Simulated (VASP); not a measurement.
# ZnIr (P-6m2) in VASP: notebook, part 3 of 3

VASP 6.6.1. Earlier steps stand in the parts before.

## 5. Single point, PBEsol

This run uses another cell than the first one, of 13.49 Å³/atom.

INCAR

```
SYSTEM = ZnIr
PREC = Accurate
ENCUT = 500
EDIFF = 1E-6
ISMEAR = -1
SIGMA = 0.02
LREAL = .False.
LASPH = .True.
NELM = 120
ALGO = Normal
ISIF = 2
LWAVE = .False.
LCHARG = .False.
GGA = PS
NBANDS = 18
GGA_COMPAT = .False.
```

KPOINTS

```
Automatic mesh
0
Gamma
  14 14 8
  0 0 0
```

POSCAR

```
ZnIr
1.0
    2.7491248278      0.0000000000      0.0000000000
   -1.3745624139      2.3808119391      0.0000000000
    0.0000000000      0.0000000000      4.1217999814
Ir Zn
1 1
Direct
    0.0000000000      0.0000000000      0.0000000000
    0.6666666667      0.3333333333      0.5000000000
```

Potentials or basis: VASP PAW PBE potentials, release 64 (Ir, Zn).

Started as:

```console
> cat potpaw_PBE.64/Ir/POTCAR potpaw_PBE.64/Zn/POTCAR > POTCAR
> mpirun -np 1 vasp_std > vasp.out
```

OUTCAR:

```text
SYSTEM = ZnIr
   PREC = Accurate
   ENCUT = 500
   EDIFF = 1E-6
   ISMEAR = -1
   LREAL = .False.
   LASPH = .True.
   NELM = 120
   ISIF = 2
   GGA = PS

 ion  position               nearest neighbor table
   1  0.000  0.000  0.000-   2 2.60   2 2.60   2 2.60   2 2.60   2 2.60   2 2.60
   2  0.667  0.333  0.500-   1 2.60   1 2.60   1 2.60   1 2.60   1 2.60   1 2.60

  LATTYP: Found a hexagonal cell.
 ALAT       =     2.7491248278
 C/A-ratio  =     1.4993135051

  Lattice vectors:

 A1 = (   2.7491248278,   0.0000000000,   0.0000000000)
 A2 = (  -1.3745624139,   2.3808119391,   0.0000000000)
 A3 = (   0.0000000000,   0.0000000000,   4.1217999814)

Analysis of symmetry for initial positions (statically):
=====================================================================
 Subroutine PRICEL returns:
 Original cell was already a primitive cell.

 Routine SETGRP: Setting up the symmetry group for a
 hexagonal supercell.

 Subroutine GETGRP returns: Found 12 space group operations
 (whereof 12 operations were pure point group operations)
 out of a pool of 24 trial point group operations.

The static configuration has the point symmetry D_3h.

Analysis of symmetry for dynamics (positions and initial velocities):
=====================================================================
 Subroutine PRICEL returns:
 Original cell was already a primitive cell.

 Routine SETGRP: Setting up the symmetry group for a
 hexagonal supercell.

 Subroutine GETGRP returns: Found 12 space group operations
 (whereof 12 operations were pure point group operations)
 out of a pool of 24 trial point group operations.

The dynamic configuration has the point symmetry D_3h.

 Subroutine INISYM returns: Found 12 space group operations
 (whereof 12 operations are pure point group operations),
 and found     1 'primitive' translations

----------------------------------------------------------------------------------------

                                     Primitive cell

  volume of cell :      26.9778

  direct lattice vectors                    reciprocal lattice vectors
     2.749124828  0.000000000  0.000000000     0.363752126  0.210012388  0.000000000
    -1.374562414  2.380811939  0.000000000     0.000000000  0.420024775  0.000000000
     0.000000000  0.000000000  4.121799981     0.000000000  0.000000000  0.242612452

  length of vectors
     2.749124828  2.749124828  4.121799981     0.420024775  0.420024775  0.242612452

  position of ions in fractional coordinates (direct lattice)
     0.000000000  0.000000000  0.000000000
     0.666666667  0.333333333  0.500000000

  ion indices of the primitive-cell ions
   primitive index   ion index
                 1           1
                 2           2

----------------------------------------------------------------------------------------

 KPOINTS: Automatic mesh

Automatic generation of k-mesh.
 Grid dimensions read from file:
 generate k-points for:   14   14    8

 Generating k-lattice:

  Cartesian coordinates                     Fractional coordinates (reciprocal lattice)
     0.025982295  0.015000885  0.000000000     0.071428571  0.000000000  0.000000000
     0.000000000  0.030001770  0.000000000     0.000000000  0.071428571  0.000000000
     0.000000000  0.000000000  0.030326556     0.000000000  0.000000000  0.125000000

  Length of vectors
     0.030001770  0.030001770  0.030326556

  Shift w.r.t. Gamma in fractional coordinates (k-lattice)
     0.000000000  0.000000000  0.000000000

 Subroutine IBZKPT returns following result:
 ===========================================

 Found    120 irreducible k-points:

 Following reciprocal coordinates:
            Coordinates               Weight
  0.000000  0.000000  0.000000      1.000000
  0.071429 -0.000000  0.000000      6.000000
  0.142857  0.000000  0.000000      6.000000
  0.214286 -0.000000  0.000000      6.000000
  0.285714 -0.000000  0.000000      6.000000
  0.357143 -0.000000  0.000000      6.000000
[... 16 lines left out ...]
  0.285714  0.285714  0.000000      6.000000
  0.357143  0.285714  0.000000      6.000000
 [... further k-points ...]
   k-points           NKPTS =    120   k-points in BZ     NKDIM =    120   number of bands    NBANDS=     18
   number of dos      NEDOS =    301   number of ions     NIONS =      2
   total plane-waves  NPLWV =  12000
   dimension x,y,z NGX =    20 NGY =   20 NGZ =   30
   dimension x,y,z NGXF=    40 NGYF=   40 NGZF=   60
   ions per type =               1   1
   NGX,Y,Z   is equivalent  to a cutoff of  12.09, 12.09, 12.10 a.u.
   NGXF,Y,Z  is equivalent  to a cutoff of  24.19, 24.19, 24.20 a.u.
 SYSTEM =  ZnIr
   PREC   = accura    normal or accurate (medium, high low for compatibility)
   ISTART =      0    job   : 0-new  1-cont  2-samecut
   ICHARG =      2    charge: 1-file 2-atom 10-const
   ISPIN  =      1    spin polarized calculation?
   LNONCOLLINEAR =      F non collinear calculations
   LSORBIT =      F    spin-orbit coupling
   LASPH  =      T    aspherical Exc in radial PAW
   ENCUT  =  500.0 eV  36.75 Ry    6.06 a.u.   5.01  5.01  7.51*2*pi/ulx,y,z
   NELM   =    120;   NELMIN=  2; NELMDL= -5     # of ELM steps
   EDIFF  = 0.1E-05   stopping-criterion for ELM
   LREAL  =      F    real-space projection
   EDIFFG = 0.1E-04   stopping-criterion for IOM
   NSW    =      0    number of steps for IOM
   IBRION =     -1    ionic relax: 0-MD 1-quasi-New 2-CG
   NFREE  =      0    steps in history (QN), initial steepest desc. (CG)
   ISIF   =      2    stress and relaxation
   ISYM   =      2    0-nonsym 1-usesym 2-fastsym
   POTIM  = 0.5000    time-step for ionic-motion
   TEBEG  =    0.0;   TEEND  =   0.0 temperature during run
   PSTRESS=    0.0 pullay stress
   NELECT =      21.0000    total number of electrons
   NUPDOWN=      -1.0000    fix difference up-down
   EMIN   =  10.00;   EMAX   =-10.00  energy-range for DOS
   EFERMI =   0.00;   METHOD = LEGACY
   ISMEAR =    -1;   SIGMA  =   0.02  broadening in eV -4-tet -1-fermi 0-gaus
   EFERMI_NEDOS =   21; number of points for ismear=-14 and -15
   IALGO  =     38    algorithm
   IMIX   =      4    mixing-type and parameters
     AMIX     =   0.40;   BMIX     =  1.00
     AMIX_MAG =   1.60;   BMIX_MAG =  1.00
  volume/ion in A,a.u.               =      13.49        91.03
  Fermi-wavevector in a.u.,A,eV,Ry     =   1.505957  2.845845 30.856722  2.267905
  Thomas-Fermi vector in A             =   2.616737
   LORBIT       =      0    0 simple, 1 ext, 2 COOP (PROOUT), +10 PAW based schemes
   GGA     = PS    functional components
   LHFCALC =     F    Hartree Fock is set to
   AEXX    =    0.0000 exact exchange contribution
   IVDW    =     0    specifies the selected vdW correction
   LEPSILON=     F    determine dielectric tensor
   LRPA    =     F    only Hartree local field effects (RPA)
 non-spin polarized calculation
  energy-cutoff  :      500.00
  volume of cell :       26.98
 maximum number of plane-waves:       703
 NGX is ok and might be reduce to    20
   NGX =  9   NGY =  9   NGZ = 15

 number of electron      20.9999986 magnetization

 Free energy of the ion-electron system (eV)
  ---------------------------------------------------
  ext. energy  EPLUGINS =         0.00000000
  ---------------------------------------------------
  free energy    TOTEN  =       -11.74282327 eV

  energy without entropy =      -11.74221888  energy(sigma->0) =      -11.74252108

 E-fermi :   6.7267     XC(G=0): -13.3848

 val. band max:        6.7131120065   @ k =   0.0714  -0.0000   0.2500
 cond. band min:       6.7690507125   @ k =   0.2857   0.0714   0.3750
 fundamental gap:      0.0559387060
 Fermi energy:         6.7267266262

 k-point     1 :       0.0000    0.0000    0.0000
  band No.  band energies     occupation
      1      -4.1451      2.00000
      2      -1.3425      2.00000
      3      -0.4714      2.00000
      4      -0.4714      2.00000
      5      -0.1204      2.00000
      6      -0.1204      2.00000
[... 10 lines left out ...]
     17      26.5702      0.00000
     18      26.5704      0.00000
[... 463 lines left out ...]
 k-point    24 :       0.3571    0.2857    0.0000
  band No.  band energies     occupation
      1      -0.9808      2.00000
      2      -0.8434      2.00000
      3      -0.5918      2.00000
      4      -0.4729      2.00000
      5      -0.4592      2.00000
      6       2.8124      2.00000
[... 10 lines left out ...]
     17      19.4389      0.00000
     18      20.6435      0.00000

 [... further k-points ...]

------------------------ aborting loop because EDIFF is reached ----------------------------------------

  FORCE on cell =-STRESS in cart. coord.  units (eV):
  Direction    XX          YY          ZZ          XY          YZ          ZX
  --------------------------------------------------------------------------------------
  -------------------------------------------------------------------------------------
  Total        0.5776352      0.5776352      0.9598645     -0.0000000     -0.0000000      0.0000000
  in kB       34.3050281     34.3050281     57.0051422     -0.0000000     -0.0000000      0.0000000
  external PRESSURE =      41.8717328 kB  Pullay stress =       0.0000000 kB

 VOLUME and BASIS-vectors are now :
 -----------------------------------------------------------------------------
  energy-cutoff  :      500.00
  volume of cell :       26.98
      direct lattice vectors                 reciprocal lattice vectors
     2.749124828  0.000000000  0.000000000     0.363752126  0.210012388  0.000000000
    -1.374562414  2.380811939  0.000000000     0.000000000  0.420024775  0.000000000
     0.000000000  0.000000000  4.121799981     0.000000000  0.000000000  0.242612452

 POSITION                                       TOTAL-FORCE (eV/Angst)
 -----------------------------------------------------------------------------------
      0.00000      0.00000      0.00000         0.000000      0.000000      0.000000
      1.37456      0.79360      2.06090        -0.000000     -0.000000      0.000000
 -----------------------------------------------------------------------------------
    total drift:                               -0.000006      0.000003      0.000000

  FREE ENERGIE OF THE ION-ELECTRON SYSTEM (eV)
  ---------------------------------------------------
  free  energy   TOTEN  =       -11.7428232721 eV

  energy  without entropy=      -11.7422188786  energy(sigma->0) =      -11.74252108
```

OSZICAR:

```text
N       E                     dE             d eps       ncg     rms          rms(c)
DAV:   1     0.126020232785E+03    0.12602E+03   -0.96230E+03  4472   0.153E+03
DAV:   2    -0.659851263081E+01   -0.13262E+03   -0.12526E+03  4326   0.313E+02
DAV:   3    -0.123444236364E+02   -0.57459E+01   -0.56683E+01  4866   0.727E+01
DAV:   4    -0.124020123484E+02   -0.57589E-01   -0.57563E-01  5118   0.634E+00
DAV:   5    -0.124028409469E+02   -0.82860E-03   -0.82856E-03  4872   0.772E-01    0.141E+01
DAV:   6    -0.118474466205E+02    0.55539E+00   -0.10340E+00  5086   0.248E+01    0.636E+00
DAV:   7    -0.117573033435E+02    0.90143E-01   -0.15835E-01  4852   0.403E+00    0.196E+00
DAV:   8    -0.117438595907E+02    0.13444E-01   -0.16076E-02  5986   0.327E+00    0.511E-01
DAV:   9    -0.117429499861E+02    0.90960E-03   -0.34157E-03  5792   0.117E+00    0.157E-01
DAV:  10    -0.117428248874E+02    0.12510E-03   -0.27871E-04  4724   0.163E-01    0.155E-02
DAV:  11    -0.117428232366E+02    0.16509E-05   -0.19703E-05  5148   0.508E-02    0.553E-03
DAV:  12    -0.117428232721E+02   -0.35561E-07   -0.10047E-06  2758   0.959E-03
   1 F= -.11742823E+02 E0= -.11742521E+02  d E =-.604394E-03
```

stdout:

```text
POSCAR found type information on POSCAR IrZn
 POSCAR found :  2 types and       2 ions
 scaLAPACK will be used
 -----------------------------------------------------------------------------
|                                                                             |
|                                                                             |
|     You enforced a specific xc type in the INCAR file but a different       |
|     I HOPE YOU KNOW WHAT YOU ARE DOING!                                     |
|                                                                             |
 -----------------------------------------------------------------------------

 LDA part: xc-table for (Slater+PW92), standard interpolation
 POSCAR, INCAR and KPOINTS ok, starting setup
 FFT: planning ... GRIDC
 FFT: planning ... GRID_SOFT
 FFT: planning ... GRID
 WAVECAR not read
 entering main loop
```

Run time: 19 s. Hardware: 1 thread of Intel Xeon 8481C, shared host; peak memory 0.18 GiB.

What came out:

- Free energy: -11.7428 eV
- Pressure: 4.2 GPa
- Band gap on the k mesh: zero (an odd number of electrons rules out a gap without spin polarisation)

Levels at points of the mesh, in eV from the Fermi level:
```
           k point  band 6  band 7  band 8  band 9  band 10  band 11  band 12  band 13  band 14  band 15
(0.00, 0.00, 0.00)   -6.85   -5.14   -2.84   -2.84    -0.83    -0.10    -0.10     5.72    14.94    17.04
(0.50, 0.00, 0.00)   -5.86   -4.47   -3.95   -2.05    -0.67     1.47     3.76     7.18     7.29     9.46
(0.00, 0.00, 0.50)   -6.88   -6.88   -3.46   -2.65    -2.65    -0.19    -0.19    11.89    14.90    16.54
(0.50, 0.00, 0.50)   -5.91   -5.05   -1.40   -1.39    -1.26     0.57     1.48     4.64     6.44    13.26
```

Caveat: the cell stands under pressure; the PAW data sets were made with another functional, which shifts forces and pressure a little; spin-orbit coupling is left out, which moves the levels of the heavy elements.

## 6. Summary

| cell | gap on the mesh (eV) | pressure (GPa) |
| --- | --- | --- |
| a = 2.805, b = 2.805, c = 4.205 Å, angles 90.0, 90.0, 120.0°, 2 atoms | none | -9.4 |
| a = 2.777, b = 2.777, c = 4.164 Å, angles 90.0, 90.0, 120.0°, 2 atoms | none | -3.2 |
| a = 2.720, b = 2.720, c = 4.079 Å, angles 90.0, 90.0, 120.0°, 2 atoms | none | 13.0 |
| a = 2.749, b = 2.749, c = 4.122 Å, angles 90.0, 90.0, 120.0°, 2 atoms | none | 4.2 |

Alike in all rows: task single point; level PBEsol; potentials or basis VASP PAW PBE potentials, release 64 (Ir, Zn); no spin polarisation; k mesh 14 × 14 × 8; cutoff (eV) 500; smearing fermi-dirac 0.02 eV.

Caveats: the PAW data sets were made with another functional, which shifts forces and pressure a little; spin-orbit coupling is left out, which moves the levels of the heavy elements; the cell stands under tension (at least some runs); the cell stands under pressure (at least some runs).

Total energies depend on the potentials used, so only differences within one code and one set of settings carry meaning.

The gap in the log of VASP goes by the Fermi energy; the results here count the filled bands.